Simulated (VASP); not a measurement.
# Cs2AgBiBr6 (Fm-3m) in VASP: further runs

The runs below take Cs2AgBiBr6 through single point, with PBE+U, PBE-based global hybrid with 40 % exact exchange, PBE-based global hybrid with 60 % exact exchange.

All numbers are computed with VASP 6.6.1; they aren't measurements. Logs are shortened: lines on timing, memory, paths and dates and some standing lists are left out, and cuts for length are marked.

### Step 1. The cell of the first run

It takes space group Fm-3m (No. 225, cubic). Conventional cell: a = 11.488 Å, b = 11.488 Å, c = 11.488 Å, α = 90.00°, β = 90.00°, γ = 90.00°. Cs (site symmetry -43m) has 12 Br at 4.06 Å and 4 Ag at 4.97 Å and 4 Bi at 4.97 Å within 5.3 Å. Ag (site symmetry m-3m) has 6 Br at 2.86 Å within 3.8 Å. Within 3.8 Å of Bi (site symmetry m-3m) lie 6 Br at 2.88 Å. Br (site symmetry 4mm) has 1 Ag at 2.86 Å and 1 Bi at 2.88 Å within 3.8 Å.

### Step 2. Single point, PBE+U

The input, INCAR:

```
SYSTEM = Cs2AgBiBr6
PREC = Accurate
ENCUT = 520
EDIFF = 1E-6
ISMEAR = 0
SIGMA = 0.01
LREAL = .FALSE.
LASPH = .TRUE.
NELM = 150
ALGO = Normal
ISIF = 2
LWAVE = .FALSE.
LCHARG = .TRUE.
LMAXMIX = 4
LDAU = .TRUE.
LDAUTYPE = 2
LDAUL = -1 2 -1 -1
LDAUU = 0 1 0 0
LDAUJ = 0 0 0 0
LDAUPRINT = 1
GGA = PE
LELF = .TRUE.
LVHAR = .TRUE.
NBANDS = 54
LUSENCCL = .FALSE.
```

The input, KPOINTS:

```
regular mesh
0
G
  2 2 2
  0 0 0
```

The input, POSCAR:

```
Cs2AgBiBr6
1.0
    0.0000000000      5.7441480000      5.7441480000
    5.7441480000      0.0000000000      5.7441480000
    5.7441480000      5.7441480000      0.0000000000
Cs Ag Bi Br
2 1 1 6
Direct
    0.7500000000      0.7500000000      0.7500000000
    0.2500000000      0.2500000000      0.2500000000
    0.5000000000      0.5000000000      0.5000000000
    0.0000000000      0.0000000000      0.0000000000
    0.7491940000      0.2508060000      0.2508060000
    0.2508060000      0.2508060000      0.7491940000
    0.2508060000      0.7491940000      0.7491940000
    0.2508060000      0.7491940000      0.2508060000
    0.7491940000      0.2508060000      0.7491940000
    0.7491940000      0.7491940000      0.2508060000
```

Potentials or basis: VASP PAW PBE potentials, release 64 (Cs_sv, Ag, Bi_d, Br).

On the command line:

```sh
> cat potpaw_PBE.64/Cs_sv/POTCAR potpaw_PBE.64/Ag/POTCAR potpaw_PBE.64/Bi_d/POTCAR potpaw_PBE.64/Br/POTCAR > POTCAR
> mpirun -np 1 vasp_std > vasp.out
```

OUTCAR:

```text
SYSTEM = Cs2AgBiBr6
   PREC = Accurate
   ENCUT = 520
   EDIFF = 1E-6
   ISMEAR = 0
   LREAL = .FALSE.
   LASPH = .TRUE.
   NELM = 150
   ISIF = 2
   GGA = PE

 ion  position               nearest neighbor table
   1  0.750  0.750  0.750-
   2  0.250  0.250  0.250-
   3  0.500  0.500  0.500-   5 2.86   6 2.86   7 2.86   8 2.86   9 2.86  10 2.86
   4  0.000  0.000  0.000-   5 2.88   6 2.88   7 2.88   8 2.88   9 2.88  10 2.88
   5  0.749  0.251  0.251-   3 2.86   4 2.88
   6  0.251  0.251  0.749-   3 2.86   4 2.88
   7  0.251  0.749  0.749-   3 2.86   4 2.88
   8  0.251  0.749  0.251-   3 2.86   4 2.88
   9  0.749  0.251  0.749-   3 2.86   4 2.88
  10  0.749  0.749  0.251-   3 2.86   4 2.88

  LATTYP: Found a face centered cubic cell.
 ALAT       =    11.4882960000

  Lattice vectors:

 A1 = (   0.0000000000,   5.7441480000,   5.7441480000)
 A2 = (   5.7441480000,   0.0000000000,   5.7441480000)
 A3 = (   5.7441480000,   5.7441480000,   0.0000000000)

Analysis of symmetry for initial positions (statically):
=====================================================================
 Subroutine PRICEL returns:
 Original cell was already a primitive cell.

 Routine SETGRP: Setting up the symmetry group for a
 face centered cubic supercell.

 Subroutine GETGRP returns: Found 48 space group operations
 (whereof 48 operations were pure point group operations)
 out of a pool of 48 trial point group operations.

The static configuration has the point symmetry O_h .

Analysis of symmetry for dynamics (positions and initial velocities):
=====================================================================
 Subroutine PRICEL returns:
 Original cell was already a primitive cell.

 Routine SETGRP: Setting up the symmetry group for a
 face centered cubic supercell.

 Subroutine GETGRP returns: Found 48 space group operations
[... 158 lines left out ...]

 occupancies and eigenvectors

  o =  0.9388  v =  0.0000  0.8642  0.0000 -0.5031  0.0000  0.0000  0.0000  0.0000  0.0000  0.0000      0.0000 -0.0000  0.0000  0.0000  0.0000  0.0000  0.0000  0.0000  0.0000  0.0000
  o =  0.9388  v =  0.0000  0.0000  0.0000  0.0000  0.0000  0.0000  0.8642  0.0000 -0.5031  0.0000      0.0000  0.0000  0.0000  0.0000  0.0000  0.0000 -0.0000  0.0000  0.0000  0.0000
  o =  0.9388  v = -0.0000  0.5031  0.0000  0.8642 -0.0000  0.0000  0.0000  0.0000  0.0000  0.0000      0.0000 -0.0000 -0.0000  0.0000  0.0000  0.0000  0.0000  0.0000  0.0000  0.0000
  o =  0.9388  v = -0.0000 -0.0000 -0.0000 -0.0000 -0.0000 -0.0000  0.5031  0.0000  0.8642 -0.0000      0.0000  0.0000  0.0000  0.0000  0.0000  0.0000 -0.0000 -0.0000 -0.0000  0.0000
  o =  0.9388  v =  1.0000  0.0000  0.0000  0.0000  0.0000  0.0000  0.0000  0.0000  0.0000  0.0000      0.0000  0.0000  0.0000  0.0000  0.0000  0.0000  0.0000  0.0000  0.0000  0.0000
  o =  0.9388  v =  0.0000  0.0000  0.0000  0.0000  0.0000  1.0000  0.0000  0.0000  0.0000  0.0000      0.0000  0.0000  0.0000  0.0000  0.0000  0.0000  0.0000  0.0000  0.0000  0.0000
  o =  0.9445  v =  0.0000  0.0000  0.0000  0.0000  0.0000  0.0000  0.0000 -1.0000 -0.0000  0.0000      0.0000  0.0000  0.0000  0.0000  0.0000  0.0000  0.0000  0.0000  0.0000  0.0000
  o =  0.9445  v =  0.0000  0.0000 -1.0000 -0.0000  0.0000  0.0000  0.0000  0.0000  0.0000  0.0000      0.0000  0.0000  0.0000  0.0000  0.0000  0.0000  0.0000  0.0000  0.0000  0.0000
  o =  0.9445  v = -0.0000 -0.0000 -0.0000 -0.0000 -0.0000 -0.0000  0.0000 -0.0000 -0.0000 -1.0000      0.0000  0.0000  0.0000  0.0000  0.0000  0.0000  0.0000  0.0000  0.0000  0.0000
  o =  0.9445  v = -0.0000  0.0000 -0.0000 -0.0000 -1.0000 -0.0000 -0.0000 -0.0000 -0.0000 -0.0000      0.0000  0.0000  0.0000  0.0000  0.0000  0.0000  0.0000  0.0000  0.0000  0.0000

 number of electron      85.9999987 magnetization

 Free energy of the ion-electron system (eV)
  ---------------------------------------------------
  ext. energy  EPLUGINS =         0.00000000
  ---------------------------------------------------
  free energy    TOTEN  =       -29.15926381 eV

  energy without entropy =      -29.15926381  energy(sigma->0) =      -29.15926381

 E-fermi :   0.7644     XC(G=0):  -7.8654

 val. band max:        0.6851363254   @ k =   0.5000   0.5000   0.0000
 cond. band min:       2.0904000533   @ k =   0.5000   0.0000   0.0000
 fundamental gap:      1.4052637279
 Fermi energy:         0.7644104972

 k-point     1 :       0.0000    0.0000    0.0000
  band No.  band energies     occupation
      1     -22.3315      2.00000
      2     -22.3315      2.00000
      3     -22.3090      2.00000
      4     -22.3090      2.00000
      5     -22.3090      2.00000
      6     -19.8796      2.00000
[... 160 lines left out ...]
     53       7.1994      0.00000
     54       7.4345      0.00000

------------------------ aborting loop because EDIFF is reached ----------------------------------------

  FORCE on cell =-STRESS in cart. coord.  units (eV):
  Direction    XX          YY          ZZ          XY          YZ          ZX
  --------------------------------------------------------------------------------------
  -------------------------------------------------------------------------------------
  Total        0.4209737      0.4209737      0.4209737     -0.0000000     -0.0000000      0.0000000
  in kB        1.7793389      1.7793389      1.7793389     -0.0000000     -0.0000000      0.0000000
  external PRESSURE =       1.7793389 kB  Pullay stress =       0.0000000 kB

 VOLUME and BASIS-vectors are now :
 -----------------------------------------------------------------------------
  energy-cutoff  :      520.00
  volume of cell :      379.06
      direct lattice vectors                 reciprocal lattice vectors
     0.000000000  5.744148000  5.744148000    -0.087045111  0.087045111  0.087045111
     5.744148000  0.000000000  5.744148000     0.087045111 -0.087045111  0.087045111
     5.744148000  5.744148000  0.000000000     0.087045111  0.087045111 -0.087045111

 POSITION                                       TOTAL-FORCE (eV/Angst)
 -----------------------------------------------------------------------------------
      8.61622      8.61622      8.61622        -0.000000     -0.000000      0.000000
      2.87207      2.87207      2.87207        -0.000000     -0.000000     -0.000000
      5.74415      5.74415      5.74415        -0.000000     -0.000000      0.000000
      0.00000      0.00000      0.00000        -0.000000     -0.000000      0.000000
      2.88133      5.74415      5.74415        -0.023505     -0.000000      0.000000
      5.74415      5.74415      2.88133        -0.000000     -0.000000     -0.023505
      8.60696      5.74415      5.74415         0.023505     -0.000000      0.000000
      5.74415      2.88133      5.74415        -0.000000     -0.023505      0.000000
      5.74415      8.60696      5.74415        -0.000000      0.023505      0.000000
      5.74415      5.74415      8.60696        -0.000000     -0.000000      0.023505
 -----------------------------------------------------------------------------------
    total drift:                               -0.000000      0.000000      0.000000

  FREE ENERGIE OF THE ION-ELECTRON SYSTEM (eV)
  ---------------------------------------------------
  free  energy   TOTEN  =       -29.1592638092 eV

  energy  without entropy=      -29.1592638092  energy(sigma->0) =      -29.15926381
```

OSZICAR:

```text
N       E                     dE             d eps       ncg     rms          rms(c)
DAV:   1     0.711847311145E+03    0.71185E+03   -0.36500E+04   340   0.138E+03
DAV:   2     0.487746682354E+02   -0.66307E+03   -0.64030E+03   394   0.288E+02
DAV:   3    -0.280828307160E+02   -0.76857E+02   -0.76349E+02   386   0.114E+02
DAV:   4    -0.305659396931E+02   -0.24831E+01   -0.24703E+01   384   0.250E+01
DAV:   5    -0.306440681782E+02   -0.78128E-01   -0.78078E-01   456   0.401E+00    0.722E+00
DAV:   6    -0.292374122517E+02    0.14067E+01   -0.22685E+00   424   0.825E+00    0.472E+00
DAV:   7    -0.291488633346E+02    0.88549E-01   -0.12097E+00   392   0.389E+00    0.219E+00
DAV:   8    -0.291574893098E+02   -0.86260E-02   -0.13062E-01   384   0.178E+00    0.512E-01
DAV:   9    -0.291579533463E+02   -0.46404E-03   -0.14170E-02   440   0.637E-01    0.146E-01
DAV:  10    -0.291588725221E+02   -0.91918E-03   -0.21222E-03   376   0.177E-01    0.964E-02
DAV:  11    -0.291592542828E+02   -0.38176E-03   -0.47723E-04   376   0.945E-02    0.204E-02
DAV:  12    -0.291592565336E+02   -0.22508E-05   -0.48061E-05   392   0.315E-02    0.116E-02
DAV:  13    -0.291592648979E+02   -0.83643E-05   -0.30567E-05   360   0.193E-02    0.718E-03
DAV:  14    -0.291592637785E+02    0.11194E-05   -0.34419E-06   344   0.649E-03    0.146E-03
DAV:  15    -0.291592638092E+02   -0.30762E-07   -0.47043E-07   224   0.331E-03
   1 F= -.29159264E+02 E0= -.29159264E+02  d E =-.107815E-29
```

It took 26 s on 1 × NVIDIA H100 80GB with 1 thread of AMD EPYC 7R13 (Zen 3), shared host; peak memory 1.4 GiB.

What came out:

* Free energy: -29.1593 eV
* Pressure: 0.2 GPa
* Largest force: 0.024 eV/Å
* Band gap on the k mesh: 1.41 eV (least direct gap 2.42 eV)

Forces on the atoms (eV/Å):
```
Cs   0.000  0.000  0.000
Cs   0.000  0.000  0.000
Ag   0.000  0.000  0.000
Bi   0.000  0.000  0.000
Br  -0.024  0.000  0.000
Br   0.000  0.000 -0.024
Br   0.024  0.000  0.000
Br   0.000 -0.024  0.000
Br   0.000  0.024  0.000
Br   0.000  0.000  0.024
```

Eigenvalues of the final occupation matrices:
```
    site  spin  trace               eigenvalues
site 3 d     1   4.71  0.94 0.94 0.94 0.94 0.94
site 3 d     2   4.71  0.94 0.94 0.94 0.94 0.94
```

Caveat: the k points lie up to 0.47 Å⁻¹ apart; spin-orbit coupling is left out, which moves the levels of the heavy elements.

### Step 3. Single point, PBE+U

The input, INCAR:

```
PREC     = Accurate       # precision mode
ENCUT    = 520            # plane-wave cutoff, eV
EDIFF    = 1E-7           # SCF threshold, eV
ISMEAR   = 0              # smearing method
SIGMA    = 0.01           # smearing width, eV
LREAL    = False          # projectors in reciprocal space
LASPH    = True           # aspherical terms in the spheres
NELM     = 150            # most SCF steps
ALGO     = Normal         # electronic algorithm
ISIF     = 2              # what is computed and relaxed
LWAVE    = False          # write WAVECAR
LCHARG   = False          # write CHGCAR
LMAXMIX  = 4              # l up to which the mixer works
LDAU     = True           # DFT+U
LDAUTYPE = 2            
LDAUL    = -1 2 -1 -1     # shell
LDAUU    = 0 5 0 0        # U, eV
LDAUJ    = 0 0 0 0      
LDAUPRINT= 1            
GGA      = PE             # functional
NBANDS   = 54             # bands
LUSENCCL = False
```

The input, KPOINTS:

```
regular mesh
0
Gamma
  2 2 2
```

POSCAR is that of step 2.

Potentials or basis: VASP PAW PBE potentials, release 64 (Cs_sv, Ag, Bi_d, Br).

On the command line:

```sh
> cat potpaw_PBE.64/Cs_sv/POTCAR potpaw_PBE.64/Ag/POTCAR potpaw_PBE.64/Bi_d/POTCAR potpaw_PBE.64/Br/POTCAR > POTCAR
> mpirun -np 1 vasp_std > vasp.out
```

OUTCAR:

```text
PREC = Accurate
   ENCUT = 520
   EDIFF = 1E-7
   ISMEAR = 0
   LREAL = False
   LASPH = True
   NELM = 150
   ISIF = 2
   GGA = PE

 ion  position               nearest neighbor table
   1  0.750  0.750  0.750-
   2  0.250  0.250  0.250-
   3  0.500  0.500  0.500-   5 2.86   6 2.86   7 2.86   8 2.86   9 2.86  10 2.86
   4  0.000  0.000  0.000-   5 2.88   6 2.88   7 2.88   8 2.88   9 2.88  10 2.88
   5  0.749  0.251  0.251-   3 2.86   4 2.88
   6  0.251  0.251  0.749-   3 2.86   4 2.88
   7  0.251  0.749  0.749-   3 2.86   4 2.88
   8  0.251  0.749  0.251-   3 2.86   4 2.88
   9  0.749  0.251  0.749-   3 2.86   4 2.88
  10  0.749  0.749  0.251-   3 2.86   4 2.88

  LATTYP: Found a face centered cubic cell.
 ALAT       =    11.4882960000

  Lattice vectors:

 A1 = (   0.0000000000,   5.7441480000,   5.7441480000)
 A2 = (   5.7441480000,   0.0000000000,   5.7441480000)
 A3 = (   5.7441480000,   5.7441480000,   0.0000000000)

Analysis of symmetry for initial positions (statically):
=====================================================================
 Subroutine PRICEL returns:
 Original cell was already a primitive cell.

 Routine SETGRP: Setting up the symmetry group for a
 face centered cubic supercell.

 Subroutine GETGRP returns: Found 48 space group operations
 (whereof 48 operations were pure point group operations)
 out of a pool of 48 trial point group operations.

The static configuration has the point symmetry O_h .
[... 176 lines left out ...]
  o =  0.9550  v =  0.0000  0.0000  0.0000  0.0000  0.0000  0.0000 -0.8501 -0.0000 -0.5266 -0.0000      0.0000  0.0000  0.0000  0.0000  0.0000  0.0000  0.0000  0.0000  0.0000  0.0000
  o =  0.9634  v =  0.0000  0.0000  0.0000  0.0000  0.0000  0.0000 -0.0000  1.0000  0.0000 -0.0028      0.0000  0.0000  0.0000  0.0000  0.0000  0.0000  0.0000  0.0000 -0.0000  0.0000
  o =  0.9634  v =  0.0000 -0.0000  1.0000  0.0000 -0.0028 -0.0000 -0.0000 -0.0000 -0.0000 -0.0000      0.0000  0.0000  0.0000  0.0000  0.0000  0.0000  0.0000  0.0000  0.0000  0.0000
  o =  0.9634  v =  0.0000  0.0000  0.0000  0.0000  0.0000  0.0000 -0.0000  0.0028  0.0000  1.0000      0.0000  0.0000  0.0000  0.0000  0.0000  0.0000  0.0000  0.0000  0.0000  0.0000
  o =  0.9634  v =  0.0000 -0.0000  0.0028  0.0000  1.0000  0.0000  0.0000  0.0000  0.0000  0.0000      0.0000  0.0000  0.0000  0.0000  0.0000  0.0000  0.0000  0.0000  0.0000  0.0000

 number of electron      85.9999987 magnetization

 Free energy of the ion-electron system (eV)
  ---------------------------------------------------
  ext. energy  EPLUGINS =         0.00000000
  ---------------------------------------------------
  free energy    TOTEN  =       -28.20420708 eV

  energy without entropy =      -28.20420708  energy(sigma->0) =      -28.20420708

 E-fermi :   0.5300     XC(G=0):  -7.8587

 val. band max:        0.4292686997   @ k =   0.5000   0.5000   0.0000
 cond. band min:       2.1428543574   @ k =   0.5000   0.0000   0.0000
 fundamental gap:      1.7135856577
 Fermi energy:         0.5299608361

 k-point     1 :       0.0000    0.0000    0.0000
  band No.  band energies     occupation
      1     -22.3649      2.00000
      2     -22.3649      2.00000
      3     -22.3429      2.00000
      4     -22.3429      2.00000
      5     -22.3429      2.00000
      6     -19.8910      2.00000
[... 160 lines left out ...]
     53       7.1879      0.00000
     54       7.4235      0.00000

------------------------ aborting loop because EDIFF is reached ----------------------------------------

  FORCE on cell =-STRESS in cart. coord.  units (eV):
  Direction    XX          YY          ZZ          XY          YZ          ZX
  --------------------------------------------------------------------------------------
  -------------------------------------------------------------------------------------
  Total        0.3745730      0.3745730      0.3745730     -0.0000000     -0.0000000      0.0000000
  in kB        1.5832162      1.5832162      1.5832162     -0.0000000     -0.0000000      0.0000000
  external PRESSURE =       1.5832162 kB  Pullay stress =       0.0000000 kB

 VOLUME and BASIS-vectors are now :
 -----------------------------------------------------------------------------
  energy-cutoff  :      520.00
  volume of cell :      379.06
      direct lattice vectors                 reciprocal lattice vectors
     0.000000000  5.744148000  5.744148000    -0.087045111  0.087045111  0.087045111
     5.744148000  0.000000000  5.744148000     0.087045111 -0.087045111  0.087045111
     5.744148000  5.744148000  0.000000000     0.087045111  0.087045111 -0.087045111

 POSITION                                       TOTAL-FORCE (eV/Angst)
 -----------------------------------------------------------------------------------
      8.61622      8.61622      8.61622         0.000000     -0.000000      0.000000
      2.87207      2.87207      2.87207        -0.000000     -0.000000      0.000000
      5.74415      5.74415      5.74415         0.000000     -0.000000      0.000000
      0.00000      0.00000      0.00000         0.000000     -0.000000      0.000000
      2.88133      5.74415      5.74415        -0.049010     -0.000000      0.000000
      5.74415      5.74415      2.88133         0.000000     -0.000000     -0.049010
      8.60696      5.74415      5.74415         0.049010     -0.000000      0.000000
      5.74415      2.88133      5.74415         0.000000     -0.049010      0.000000
      5.74415      8.60696      5.74415         0.000000      0.049010      0.000000
      5.74415      5.74415      8.60696         0.000000     -0.000000      0.049010
 -----------------------------------------------------------------------------------
    total drift:                               -0.000000      0.000000      0.000000

  FREE ENERGIE OF THE ION-ELECTRON SYSTEM (eV)
  ---------------------------------------------------
  free  energy   TOTEN  =       -28.2042070812 eV

  energy  without entropy=      -28.2042070812  energy(sigma->0) =      -28.20420708
```

OSZICAR:

```text
N       E                     dE             d eps       ncg     rms          rms(c)
DAV:   1     0.714430978518E+03    0.71443E+03   -0.36638E+04   340   0.138E+03
DAV:   2     0.476603727528E+02   -0.66677E+03   -0.64384E+03   402   0.289E+02
DAV:   3    -0.272078276163E+02   -0.74868E+02   -0.74435E+02   378   0.113E+02
DAV:   4    -0.295280858204E+02   -0.23203E+01   -0.23094E+01   384   0.242E+01
DAV:   5    -0.295987913995E+02   -0.70706E-01   -0.70661E-01   440   0.380E+00    0.727E+00
DAV:   6    -0.282685826125E+02    0.13302E+01   -0.20671E+00   424   0.723E+00    0.468E+00
DAV:   7    -0.281899067339E+02    0.78676E-01   -0.10145E+00   392   0.342E+00    0.195E+00
DAV:   8    -0.282019696671E+02   -0.12063E-01   -0.11541E-01   408   0.168E+00    0.477E-01
DAV:   9    -0.282031936845E+02   -0.12240E-02   -0.16769E-02   448   0.652E-01    0.151E-01
DAV:  10    -0.282038510740E+02   -0.65739E-03   -0.17658E-03   376   0.190E-01    0.830E-02
DAV:  11    -0.282042028027E+02   -0.35173E-03   -0.48026E-04   368   0.923E-02    0.246E-02
DAV:  12    -0.282042021819E+02    0.62079E-06   -0.36672E-05   400   0.217E-02    0.103E-02
DAV:  13    -0.282042073368E+02   -0.51549E-05   -0.11652E-05   368   0.132E-02    0.343E-03
DAV:  14    -0.282042069925E+02    0.34438E-06   -0.14231E-06   456   0.601E-03    0.918E-04
DAV:  15    -0.282042070812E+02   -0.88795E-07   -0.22254E-07   320   0.208E-03
   1 F= -.28204207E+02 E0= -.28204207E+02  d E =-.196221E-46
```

stdout:

```text
Offloading initialized ...    1 GPUs detected
 POSCAR found type information on POSCAR CsAgBiBr
 POSCAR found :  4 types and      10 ions
 scaLAPACK will be used selectively (only on CPU)
 LDA part: xc-table for (Slater+PW92), standard interpolation
 POSCAR, INCAR and KPOINTS ok, starting setup
 FFT: planning ... GRIDC
 FFT: planning ... GRID_SOFT
 FFT: planning ... GRID
 WAVECAR not read
 entering main loop
```

Wall time 20 s (1 × NVIDIA H100 80GB with 1 thread of AMD EPYC 7R13 (Zen 3), shared host); peak memory 1.4 GiB.

Results:

```
Free energy            : -28.2042 eV
Pressure               : 0.2 GPa
Largest force          : 0.049 eV/Å
Band gap on the k mesh : 1.71 eV (least direct gap 2.58 eV)
```

Forces in eV/Å, atoms in the order of the input:
```
Cs   0.000  0.000  0.000
Cs   0.000  0.000  0.000
Ag   0.000  0.000  0.000
Bi   0.000  0.000  0.000
Br  -0.049  0.000  0.000
Br   0.000  0.000 -0.049
Br   0.049  0.000  0.000
Br   0.000 -0.049  0.000
Br   0.000  0.049  0.000
Br   0.000  0.000  0.049
```

Eigenvalues of the final occupation matrices:
| site | spin | trace | eigenvalues |
| --- | --- | --- | --- |
| site 3 d | 1 | 4.79 | 0.95 0.95 0.95 0.96 0.96 |
| site 3 d | 2 | 4.79 | 0.95 0.95 0.95 0.96 0.96 |

Caveat: the k points lie up to 0.47 Å⁻¹ apart; spin-orbit coupling is left out, which moves the levels of the heavy elements.

(Part 1 of 2 ends here.)
